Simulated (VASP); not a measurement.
**P: structure and properties in VASP**

What structure and properties does PBEsol give P, and how near are they to the measured ones? The steps: full relaxation (PBEsol), second relaxation, density, ELF and potential (PBEsol), band structure (PBEsol), density of states (PBEsol), vibrations at Γ (PBEsol), independent-particle dielectric function (PBEsol), band structure (HSE06), bands along the symmetry lines (TB-mBJ) and relaxing the atoms (PBEsol), changed input. The start is a cell from a database of measured crystal structures.

Main program and level: VASP 6.6.1; PBEsol; plane waves and PAW (P), in the first sound run; inputs show where later runs differ.

Experimental background.

“Access and in situ Growth of Phosphorene-Precursor Black Phosphorus” (2014, arxiv:1406.7275) quotes from earlier work for P, orthorhombic black phosphorus (A17) (earlier preparation with Au, Sn and SnI4): lattice constant a (a, Cmce setting, earlier report) 3.3164 ± 0.0001 Å [Earlier literature value quoted for comparison; sample form and measurement conditions …]; lattice constant b (b, Cmce setting, stacking direction, earlier report) 10.484 ± 0.002 Å [Earlier literature value quoted for comparison; sample form and measurement conditions …]; lattice constant c (c, Cmce setting, earlier report) 4.379 ± 0.001 Å [Earlier literature value quoted for comparison; sample form and measurement conditions …].

For P, orthorhombic black phosphorus (bulk crystal grown by vapour transport with SnI4/Sn mineralizer), “Revisiting the Growth of Black Phosphorus in Sn-I Assisted Reactions” (2019, pmc:6362402) gives, by Raman spectroscopy, 532 nm laser: Raman mode (A_g^1) about 361 cm⁻¹; Raman mode (A_g^2) about 466 cm⁻¹.

This is a report of a sequence of runs, with most program output left out.

**1. The starting structure**

Before any relaxation, the start is as follows. It takes space group Cmce (No. 64, orthorhombic). Conventional cell: a = 3.316 Å, b = 10.484 Å, c = 4.379 Å, α = 90.00°, β = 90.00°, γ = 90.00°. Nearest to P lie 3 P at 2.22 to 2.24 Å.

**2. Full relaxation (PBEsol)**

Properties are meant for the cell that this level of theory prefers, so cell and atoms are relaxed first (ISIF = 3) until forces and stress are small; EDIFFG sets the threshold. PBEsol restores the gradient expansion of exchange and is tuned for the cells of solids.

The input, INCAR:

```
SYSTEM = P
PREC = Accurate
ENCUT = 400
EDIFF = 1E-06
NELM = 100
ISMEAR = 0
SIGMA = 0.05
LREAL = .FALSE.
ALGO = Normal
GGA = PS
NBANDS = 16
LORBIT = 11
LWAVE = .FALSE.
LCHARG = .FALSE.
KPAR = 4
IBRION = 2
NSW = 60
ISIF = 3
EDIFFG = -0.01
```

The input, POSCAR:

```
P
1.0
    3.3164000000      0.0000000000      0.0000000000
    0.0000000000      0.0000000000      4.3793000000
    1.6582000000     -5.2420000000      0.0000000000
P
4
Direct
    0.1016200000      0.0806800000      0.7967600000
    0.3983800000      0.5806800000      0.2032400000
    0.8983800000      0.9193200000      0.2032400000
    0.6016200000      0.4193200000      0.7967600000
```

The input, KPOINTS:

```
Automatic mesh
0
Gamma
6 5 6
0 0 0
```

PAW data sets: P (PBE family, release 64).

The run is started by

```console
> mpirun -np 4 vasp_std
```

Run time: 21 s. Hardware: 4 MPI ranks of Intel Xeon 6975P-C (Granite Rapids), shared host; peak memory 0.68 GiB; 81 s of CPU time.

The k-mesh is coarse for a metal. The bonds form layers, held to each other by dispersion, which PBEsol lacks, so the spacing between them is unreliable. The PAW data sets were made with PBE, which is usual practice but a small mismatch for other functionals. The run keeps the 8 symmetry operations of its start, so it cannot find a distortion of lower symmetry.

The steps of the relaxation:

```tsv
step	energy less that of the first step (eV)	largest force (eV/Å)	pressure (GPa)	volume (Å³)
1	0.0000	0.0558	-0.91	76.13
2	-0.0043	0.1574	0.22	74.95
3	-0.0043	0.1497	0.16	75.03
4	-0.0085	0.0743	0.06	74.55
5	-0.0110	0.0840	-0.13	73.69
6	-0.0142	0.0742	-0.12	73.26
7	-0.0191	0.0460	0.00	71.94
8	-0.0192	0.0403	0.03	71.65
9	-0.0198	0.0287	-0.02	71.75
10	-0.0200	0.0236	-0.08	71.86
11	-0.0200	0.0243	-0.09	71.88
12	-0.0203	0.0171	-0.03	71.80
13	-0.0204	0.0205	0.02	71.72
14	-0.0204	0.0264	-0.06	71.69
15	-0.0204	0.0051	-0.02	71.71
```

```tsv
conventional cell, symmetrised	before	after	change
a (Å)	3.316	3.328	+0.4 %
b (Å)	10.484	10.265	-2.1 %
c (Å)	4.379	4.198	-4.1 %
volume (Å³/atom)	19.03	17.93	-5.8 %
```

The atoms that moved most (Å, as changes of fractional coordinates times the final cell):

```tsv
atom	dx	dy	dz	length
P3	0.000	-0.035	0.031	0.047
P1	0.000	0.035	-0.031	0.047
P2	0.000	-0.035	-0.031	0.047
P4	0.000	0.035	0.031	0.047
```

The relaxed structure:

```
P
1.0
     3.32841    0.00000    0.00000
     0.00000    0.00000    4.19791
     1.66420   -5.13230    0.00000
P
4
Direct
  0.10506 0.07339 0.78988
  0.39494 0.57339 0.21012
  0.89494 0.92661 0.21012
  0.60506 0.42661 0.78988
```

This step gave:

* electrons: 20
* bands: 16
* irreducible k-points: 39
* symmetry operations: 8
* free energy (TOTEN): -23.03 eV
* energy at zero smearing: -23.03 eV
* Fermi energy: 7.108 eV
* pressure: -0.01862 GPa
* metallic: yes
* SCF cycles over all ionic steps: 84

It ends with a largest force of 0.005 eV/Å and a pressure of -0.02 GPa. The volume lies -5.8 % from that of the database's start, which holds the thermal and zero-point expansion of its experiment.

**3. Second relaxation**

The basis stayed that of the start cell while the cell moved. A rerun from the cell reached resets it; the error of the finite cutoff stays.

INCAR is that of step 2.

The input, POSCAR:

```
P
1.0
    3.3284083192      0.0000000000      0.0000000000
    0.0000000000      0.0000000000      4.1979127613
    1.6642041596     -5.1323015581      0.0000000000
P
4
Direct
    0.1050608639      0.0733903978      0.7898782723
    0.3949391361      0.5733903978      0.2101217277
    0.8949391361      0.9266096022      0.2101217277
    0.6050608639      0.4266096022      0.7898782723
```

KPOINTS is that of step 2.

The run is started by

```console
> mpirun -np 4 vasp_std
```

Wall time 3.2 s (4 MPI ranks); peak memory 0.59 GiB.

Little changed from the start: no atom moved by 0.005 Å and no cell edge by 0.1 %.

Numbers from this step:

| Item | Value |
| --- | --- |
| pressure | -0.01299 GPa |
| SCF cycles over all ionic steps | 12 |

It ends with a largest force of 0.005 eV/Å and a pressure of -0.01 GPa. The volume moved by under 0.01 %: the run met its threshold at the first step.

**4. Density, ELF and potential (PBEsol)**

The relaxed cell gets a fresh self-consistent run, on a basis set for its own volume, to fix the density and to check the remaining stress.

INCAR: that of step 3 with these lines changed.

```diff
@@ -13,7 +13,5 @@
 LWAVE = .FALSE.
-LCHARG = .FALSE.
-KPAR = 4
-IBRION = 2
-NSW = 60
-ISIF = 3
-EDIFFG = -0.01
+LCHARG = .TRUE.
+ISIF = 2
+LELF = .TRUE.
+LVHAR = .TRUE.
```

POSCAR is that of step 3.

KPOINTS is that of step 3.

The run is started by

```console
> mpirun -np 4 vasp_std
```

Run time: 3.2 s. Hardware: 4 MPI ranks; peak memory 0.45 GiB; 11 s of CPU time.

This step gave:

| Property | Result |
| --- | --- |
| SCF cycles | 12 |

Valence electrons inside each PAW sphere by angular momentum. Sphere charges, by row:

```tsv
atom	s (e)	p (e)	d (e)	tot (e)
P1	1.082	1.363	0	2.445
P2	1.082	1.363	0	2.445
P3	1.082	1.363	0	2.445
P4	1.082	1.363	0	2.445
```

Valence density in the bc plane of the conventional cell at fractional x = 0.000, with atoms of P within 0.2 Å of it. It is the smooth field of the valence electrons, not physical close to the nuclei.

Values in e/Å³, 6 rows by 16 columns, each cell a mean:
```
0.54 0.58 0.55 0.21 0.08 0.14 0.23 0.15 0.08 0.07 0.07 0.06 0.21 0.55 0.10 0.64
0.16 0.15 0.13 0.07 0.13 0.42 0.53 0.43 0.21 0.22 0.19 0.09 0.11 0.35 0.52 0.35
0.07 0.08 0.07 0.06 0.22 0.58 0.08 0.69 0.64 0.59 0.62 0.26 0.07 0.11 0.17 0.12
0.12 0.22 0.18 0.08 0.14 0.48 0.58 0.54 0.64 0.20 0.46 0.32 0.07 0.06 0.08 0.07
0.36 0.53 0.48 0.18 0.07 0.11 0.15 0.14 0.28 0.50 0.42 0.15 0.07 0.16 0.22 0.20
0.71 0.19 0.48 0.33 0.07 0.06 0.08 0.07 0.10 0.17 0.13 0.07 0.17 0.57 0.57 0.65
```
Columns run along b (10.3 Å), rows up along c (4.2 Å), edges of the conventional cell, whose origin can differ from the input's. Atoms in or near the plane, at fractional coordinates: P at (0.11, 0.07), P at (0.39, 0.57), P at (0.89, 0.93), P at (0.61, 0.43).

ELF in the bc plane of the conventional cell at fractional x = 0.000, with atoms of P within 0.2 Å of it. It is the smooth field of the valence electrons, not physical close to the nuclei.

Ten even steps from '_' (0.04) to '@' (0.95), each cell a mean:
```
%%%%%%%%@@@@##::____..::::..______________..**@@%%++::++%%
****##%%@@%%==____..--====--..______________==####==--++**
--::--====--____::==++****++--::::--==--..__..--++++**++==
______________..**##**--==********%%@@%%**..__..::==++==::
______________--%%@@##----##%%%%%%%%@@@@@@==____....::..__
____....______--%%@@@@####%%@@%%**==##@@@@**______________
__::----::____..**@@@@@@%%######==::==%%%%++______________
::==++++==--..__::**####**====++++==++**++::____..........
++++++++****==____....::......--++++++==::____==**##**====
##**----**%%##::______________..------..____--%%@@@@%%%%##
@@%%++++%%@@%%--________________......______**@@@@%%##%%%%
```
Columns run along b (10.3 Å), rows up along c (4.2 Å), edges of the conventional cell, whose origin can differ from the input's. Atoms in or near the plane, at fractional coordinates: P at (0.11, 0.07), P at (0.39, 0.57), P at (0.89, 0.93), P at (0.61, 0.43).

Electrostatic potential energy in the bc plane of the conventional cell at fractional x = 0.000, with atoms of P within 0.2 Å of it. With pseudopotentials it is smooth inside the atoms' cores, unlike the true potential.

Values in eV, 6 rows by 16 columns, each cell a mean:
```
 -7 -29 -18   1   3   1  -1   1   2   2   3   3  -1 -44 -85 -38
  1   1   2   3   1 -17 -41 -14   0  -1   1   3   2 -10 -25  -8
  2   2   3   3   0 -45 -86 -39 -11 -46 -31  -1   3   2   1   2
  1  -1   0   3   2 -11 -31 -11 -21 -81 -62  -5   3   3   2   2
 -7 -38 -26  -1   3   3   1   1  -4 -23 -15   0   3   2  -1   0
-22 -82 -64  -5   3   3   2   2   2   1   1   3   1 -20 -50 -18
```
Columns run along b (10.3 Å; values clipped at the 3rd and 97th percentile), rows up along c (4.2 Å), edges of the conventional cell, whose origin can differ from the input's. Atoms in or near the plane, at fractional coordinates: P at (0.11, 0.07), P at (0.39, 0.57), P at (0.89, 0.93), P at (0.61, 0.43).

In this run the pressure is -0.01 GPa, small enough to go on.

**5. Band structure (PBEsol)**

Levels along the symmetry lines show where the bands peak and cross; KPOINTS_OPT computes them in the converged potential.

The input, INCAR:

```
SYSTEM = P
PREC = Accurate
ENCUT = 400
EDIFF = 1E-06
NELM = 100
ISMEAR = 0
SIGMA = 0.05
LREAL = .FALSE.
ALGO = Normal
GGA = PS
NBANDS = 24
LORBIT = 11
LWAVE = .FALSE.
LCHARG = .FALSE.
KPAR = 4
```

POSCAR is that of step 4.

KPOINTS is that of step 4.

The input, KPOINTS_OPT:

```
Line mode
16
Line-mode
Reciprocal
  0.00000000   0.00000000   0.00000000 GAMMA
  0.55257253   0.00000000   0.27628627 X

  0.55257253   0.00000000   0.27628627 X
  0.50000000   0.00000000   0.00000000 S

  0.50000000   0.00000000   0.00000000 S
  0.50000000   0.50000000   0.00000000 R

  0.50000000   0.50000000   0.00000000 R
  0.55257253   0.50000000   0.27628627 A

  0.55257253   0.50000000   0.27628627 A
  0.00000000   0.50000000   0.00000000 Z

  0.00000000   0.50000000   0.00000000 Z
  0.00000000   0.00000000   0.00000000 GAMMA

  0.00000000   0.00000000   0.00000000 GAMMA
  0.00000000   0.00000000  -0.50000000 Y

  0.00000000   0.00000000  -0.50000000 Y
  0.44742747   0.00000000  -0.27628627 X1

  0.44742747   0.00000000  -0.27628627 X1
  0.44742747   0.50000000  -0.27628627 A1

  0.44742747   0.50000000  -0.27628627 A1
  0.00000000   0.50000000  -0.50000000 T

  0.00000000   0.50000000  -0.50000000 T
  0.00000000   0.00000000  -0.50000000 Y

  0.00000000   0.50000000   0.00000000 Z
  0.00000000   0.50000000  -0.50000000 T
```

The run is started by

```console
> mpirun -np 4 vasp_std
```

Wall time 12 s (4 MPI ranks); peak memory 0.77 GiB.

The cell is typed on its shortest vectors, so the axes of tensors and the coordinates of k-points follow the printed cell and not the standard setting.

Numbers from this step:

```yaml
bands: 24
pressure: -0.01321 GPa
```

The electronic bands at the labelled points (eV, zero at the Fermi level; # counts the bands kept):

```tsv
point	#5	#6	#7	#8	#9	#10	#11	#12
Γ	-4.05	-2.81	-2.57	-1.30	1.03	1.18	1.90	3.39
0.53 of the way	-4.20	-2.56	-2.50	-1.29	0.81	1.66	1.88	2.38
X	-3.62	-3.16	-2.79	-2.10	0.61	0.73	1.23	1.88
0.47 of the way	-3.40	-3.12	-2.84	-2.24	0.61	0.68	1.42	1.45
S	-3.19	-3.19	-2.60	-2.60	0.85	0.85	1.08	1.08
0.47 of the way	-4.22	-4.22	-2.22	-2.22	1.57	1.57	2.60	2.60
R	-5.69	-5.69	-2.02	-2.02	1.64	1.64	4.64	4.64
0.53 of the way	-5.07	-5.07	-2.08	-2.08	1.89	1.89	4.53	4.53
A	-4.66	-4.66	-2.04	-2.04	2.07	2.07	4.10	4.10
0.47 of the way	-4.52	-4.52	-2.99	-2.99	3.28	3.28	4.21	4.21
Z	-3.05	-3.05	-0.91	-0.91	1.48	1.48	2.30	2.30
0.53 of the way	-3.77	-2.68	-2.60	-0.89	1.38	1.51	2.53	2.82
Γ	-4.05	-2.81	-2.57	-1.30	1.03	1.18	1.90	3.39
0.47 of the way	-4.18	-2.88	-2.35	-0.48	0.81	1.19	2.26	3.26
Y	-4.31	-2.11	-1.73	-0.29	0.51	0.62	2.42	3.12
0.47 of the way	-5.22	-3.51	-1.47	-0.57	0.19	1.01	3.10	3.81
X1	-3.62	-3.16	-2.79	-2.10	0.61	0.73	1.23	1.88
0.47 of the way	-4.81	-3.76	-2.16	-1.67	0.75	1.92	2.50	2.79
A1	-4.66	-4.66	-2.04	-2.04	2.07	2.07	4.10	4.10
0.47 of the way	-2.66	-2.66	-1.18	-1.18	1.59	1.59	3.32	3.32
T	-2.40	-2.40	-1.26	-1.26	1.35	1.35	2.73	2.73
0.47 of the way	-3.54	-2.37	-0.92	-0.36	0.57	1.48	1.69	2.54
Y	-4.31	-2.11	-1.73	-0.29	0.51	0.62	2.42	3.12
jump to Z	-3.05	-3.05	-0.91	-0.91	1.48	1.48	2.30	2.30
0.47 of the way	-3.09	-3.09	-1.00	-1.00	1.57	1.57	2.53	2.53
T	-2.40	-2.40	-1.26	-1.26	1.35	1.35	2.73	2.73
```

There is no gap at this level.

**6. Density of states (PBEsol)**

Here the states are counted by energy and projected on the atoms. The mesh is finer than in the run before.

INCAR: that of step 5 with these lines changed.

```diff
@@ -5,3 +5,3 @@
 NELM = 100
-ISMEAR = 0
+ISMEAR = -5
 SIGMA = 0.05
@@ -15 +15,2 @@
 KPAR = 4
+NEDOS = 2001
```

POSCAR is that of step 5.

The input, KPOINTS:

```
Automatic mesh
0
Gamma
9 7 9
0 0 0
```

The run is started by

```console
> mpirun -np 4 vasp_std
```

Wall time 8.8 s (4 MPI ranks); peak memory 0.82 GiB; 33 s of CPU time.

With tetrahedra the forces and stress of a metal are not exact derivatives of the energy.

This step gave:

```
SCF cycles             : 13
irreducible k-points   : 100
Fermi energy           : 7.174 eV
pressure               : 0.06378 GPa
DOS at the Fermi level : 0.01615 states/eV/cell
```

The density of states has structure finer than the step of the table below, so its rows give means over 0.5 eV, whole bins alone (the curve runs from -12.0 to 5.48 eV). Peaks (eV: height): total -5.43: 2.69, -4.02: 2.69, -3.36: 2.44, -1.96: 2.64, 2.09: 3.84, 3.58: 2.73, 4.41: 2.68; P p -4.02: 1.04, -3.36: 1.00, -1.96: 1.04, 2.09: 1.16, 2.92: 1.06, 3.58: 0.969, 4.41: 0.956; P s -10.39: 0.533, -9.56: 0.892, -5.35: 0.247, 2.01: 0.273.

States under -12.0 eV and over 5.5 eV are left out. Table of density of states by energy, zero at the Fermi level; means over each step; values in states/eV/cell:

```tsv
energy (eV)	total	P p	P s
-11.5	0.0584	0.00491	0.0287
-11.0	0.385	0.0412	0.175
-10.5	1.07	0.131	0.466
-10.0	1.54	0.180	0.657
-9.5	1.69	0.201	0.742
-9.0	0.784	0.108	0.322
-8.5	0.688	0.103	0.274
-8.0	0.544	0.0934	0.203
-7.5	0.500	0.106	0.155
-7.0	0.867	0.260	0.119
-6.5	1.46	0.481	0.118
-6.0	1.87	0.660	0.127
-5.5	2.49	0.898	0.199
-5.0	1.80	0.642	0.166
-4.5	1.81	0.667	0.149
-4.0	2.42	0.941	0.155
-3.5	2.22	0.902	0.128
-3.0	2.07	0.857	0.100
-2.5	1.95	0.785	0.0962
-2.0	2.41	0.949	0.162
-1.5	1.98	0.807	0.147
-1.0	0.952	0.409	0.0660
-0.5	0.538	0.232	0.0375
0.0	0.0902	0.0303	0.00665
0.5	0.905	0.241	0.0743
1.0	1.69	0.445	0.138
1.5	2.67	0.744	0.223
2.0	3.31	0.989	0.231
2.5	2.89	0.969	0.159
3.0	2.65	0.950	0.116
3.5	2.45	0.865	0.104
4.0	2.32	0.822	0.0921
4.5	2.31	0.757	0.0908
5.0	1.73	0.513	0.0620
```

The finer mesh and the other smearing move the Fermi level by +0.07 eV from the 6×5×6 run, one measure of the sampling error in the zero of the bands above. Of the states within 0.3 eV of the Fermi level, the largest shares in the PAW spheres are P p 32 % and P s 7 %. The rest lies in smaller channels or between the spheres.

**7. Vibrations at Γ (PBEsol)**

Zone-centre modes test whether the atoms sit at a minimum within this cell. IBRION = 8 takes the force constants from linear response, which needs tightly converged orbitals.

The input, INCAR:

```
SYSTEM = P
PREC = Accurate
ENCUT = 400
EDIFF = 1E-08
NELM = 100
ISMEAR = 1
SIGMA = 0.2
LREAL = .FALSE.
ALGO = Normal
GGA = PS
NBANDS = 16
LORBIT = 11
LWAVE = .FALSE.
LCHARG = .FALSE.
KPAR = 4
IBRION = 8
ISIF = 2
```

POSCAR is that of step 6.

The input, KPOINTS:

```
Automatic mesh
0
Gamma
12 9 12
0 0 0
```

The run is started by

```console
> mpirun -np 4 vasp_std
```

Wall time 2 min (4 MPI ranks); peak memory 3.5 GiB; 7.9 min of CPU time.

Energies printed during the response cycles are not total energies of the cell.

This step gave:

| Quantity | Value |
| --- | --- |
| bands | 16 |
| irreducible k-points | 215 |
| pressure of the cell | 0.01325 GPa |
| largest force of the cell | 0.04395 eV/Å |
| Fermi energy | 7.147 eV |

Modes at Γ:

```tsv
mode	frequency (cm⁻¹)	symmetry
1	-1.0	acoustic
2	0.0	acoustic
3	0.0	acoustic
4	92.7	Bu
5	179.3	Bg
6	217.2	Bg
7	360.8	Ag
8	406.8	Bg
9	411.4	Au
10	417.0	Bg
11	445.0	Ag
12	454.8	Bu
```

Displacements in mode 4 (92.7 cm⁻¹), the largest set to 1:
```
P1   0.00 -1.00  0.01
P2   0.00  1.00  0.01
P3   0.00 -1.00  0.01
P4   0.00  1.00  0.01
```

Displacements in mode 11 (445.0 cm⁻¹), the largest set to 1:
```
P1   0.00  0.43  1.00
P2   0.00 -0.43  1.00
P3   0.00 -0.43 -1.00
P4   0.00  0.43 -1.00
```

The three acoustic modes lie within 1.0 cm⁻¹ of zero, and all others are real. By the characters of their eigenvectors the optical modes sort into (cm⁻¹) Raman active: Bg 179, Bg 217, Ag 361, Bg 407, Bg 417, Ag 445; infrared active: Bu 93, Bu 455; silent: Au 411. B labels carry no number here, since it depends on the setting of the axes. With a centre of inversion no mode is active in both.

**8. Independent-particle dielectric function (PBEsol)**

LOPTICS sums transitions from filled to empty bands. NBANDS is raised for it.

The input, INCAR:

```
SYSTEM = P
PREC = Accurate
ENCUT = 400
EDIFF = 1E-06
NELM = 100
ISMEAR = 0
SIGMA = 0.05
LREAL = .FALSE.
ALGO = Normal
GGA = PS
NBANDS = 42
LORBIT = 11
LWAVE = .FALSE.
LCHARG = .FALSE.
KPAR = 4
LOPTICS = .TRUE.
NEDOS = 1500
CSHIFT = 0.1
```

POSCAR is that of step 7.

The input, KPOINTS:

```
Automatic mesh
0
Gamma
9 7 9
0 0 0
```

The run is started by

```console
> mpirun -np 4 vasp_std
```

Run time: 13 s. Hardware: 4 MPI ranks; peak memory 1.3 GiB.

These are independent-particle spectra without excitons or local fields, and fine structure depends on the mesh and on CSHIFT. The intraband (Drude) part is not in this spectrum.

This step gave:

| Property | Result |
| --- | --- |
| SCF cycles | 12 |
| bands | 42 |
| irreducible k-points | 100 |
| Fermi energy | 7.158 eV |
| pressure | -0.05729 GPa |

The imaginary dielectric function has structure finer than the step of the table below, so its rows give means over 1 eV, whole bins alone (the curve runs from 0 to 25.0 eV). Peaks (eV: height): xx 3.0: 38.7, 3.9: 33.2, 5.0: 22.7; yy 3.7: 20.2, 4.5: 21.0; zz 0.4: 8.12, 3.1: 29.5, 4.1: 25.8.

Table of imaginary dielectric function by photon energy; means over each step:

```tsv
photon energy (eV)	xx	yy	zz
1	1.49	3.82	4.15
2	6.76	7.32	11.0
3	26.2	9.91	23.9
4	27.7	18.5	22.5
5	17.8	16.2	14.7
6	10.0	12.0	8.76
7	5.21	7.97	5.27
8	3.25	5.88	5.12
9	2.13	3.91	3.02
10	1.50	2.18	2.03
11	1.17	1.29	1.40
12	0.652	0.931	0.869
13	0.542	0.658	0.665
14	0.493	0.458	0.514
15	0.351	0.440	0.402
16	0.326	0.328	0.341
17	0.269	0.326	0.281
18	0.204	0.217	0.216
19	0.168	0.188	0.165
20	0.124	0.138	0.109
21	0.0989	0.130	0.103
22	0.103	0.104	0.0905
23	0.0852	0.0810	0.0723
24	0.0469	0.0643	0.0562
```

Table of real dielectric function by photon energy:

```tsv
photon energy (eV)	xx	yy	zz
0.0	18.7	16.2	25.2
0.5	19.3	17.2	19.5
1.0	19.9	17.0	19.4
1.5	22.0	15.8	23.3
2.0	26.3	15.7	22.4
2.5	33.6	14.1	23.1
3.0	12.8	12.4	17.3
3.5	11.3	17.6	5.03
4.0	3.84	9.30	3.48
4.5	-7.49	4.65	-3.95
5.0	-8.68	0.663	-5.48
5.5	-8.59	-1.04	-6.48
6.0	-6.11	-3.10	-6.09
6.5	-8.99	-3.74	-5.27
7.0	-7.26	-4.84	-4.85
7.5	-5.49	-3.71	-2.84
8.0	-4.95	-3.64	-3.83
8.5	-4.31	-4.19	-4.29
9.0	-3.78	-4.43	-4.03
9.5	-3.20	-4.21	-3.21
10.0	-2.81	-3.43	-3.02
10.5	-2.39	-3.15	-2.53
11.0	-2.09	-2.59	-2.58
11.5	-2.10	-2.11	-1.98
12.0	-1.78	-1.94	-1.86
12.5	-1.39	-1.62	-1.53
13.0	-1.17	-1.44	-1.28
13.5	-0.993	-1.23	-1.14
14.0	-0.965	-0.965	-0.963
14.5	-0.796	-0.790	-0.831
15.0	-0.669	-0.742	-0.746
15.5	-0.501	-0.648	-0.553
16.0	-0.472	-0.471	-0.523
16.5	-0.387	-0.356	-0.410
17.0	-0.262	-0.383	-0.333
17.5	-0.264	-0.303	-0.279
18.0	-0.179	-0.182	-0.220
18.5	-0.102	-0.127	-0.144
19.0	-0.0709	-0.0838	-0.0893
19.5	-0.00356	-0.0303	-0.0397
20.0	0.0540	0.0257	0.0387
20.5	0.0997	0.104	0.0985
21.0	0.140	0.122	0.144
21.5	0.204	0.165	0.179
22.0	0.244	0.200	0.217
22.5	0.247	0.238	0.245
23.0	0.268	0.274	0.287
23.5	0.296	0.304	0.312
24.0	0.342	0.336	0.342
24.5	0.380	0.366	0.377
```

(Part 1 of 2 ends here.)

[Lines on the potential files, build, host, timing and source positions are cut from VASP's logs without a mark.]

[Logs are printed without paths, hosts, clocks, repeated set-up lines and the standing remarks that a program may print on its own settings, such as how far it seeks lower states.]

[Hosts, paths, dates, database ids (printed as entryN), source tags and the programs' standing remarks are cut or masked in the printed files.]

[A measured line is paired with the nearest computed mode of its activity, which favours agreement.]

[In band tables of VASP the shares of atoms and orbitals are scaled to a sum of 1 inside the atoms' spheres.]
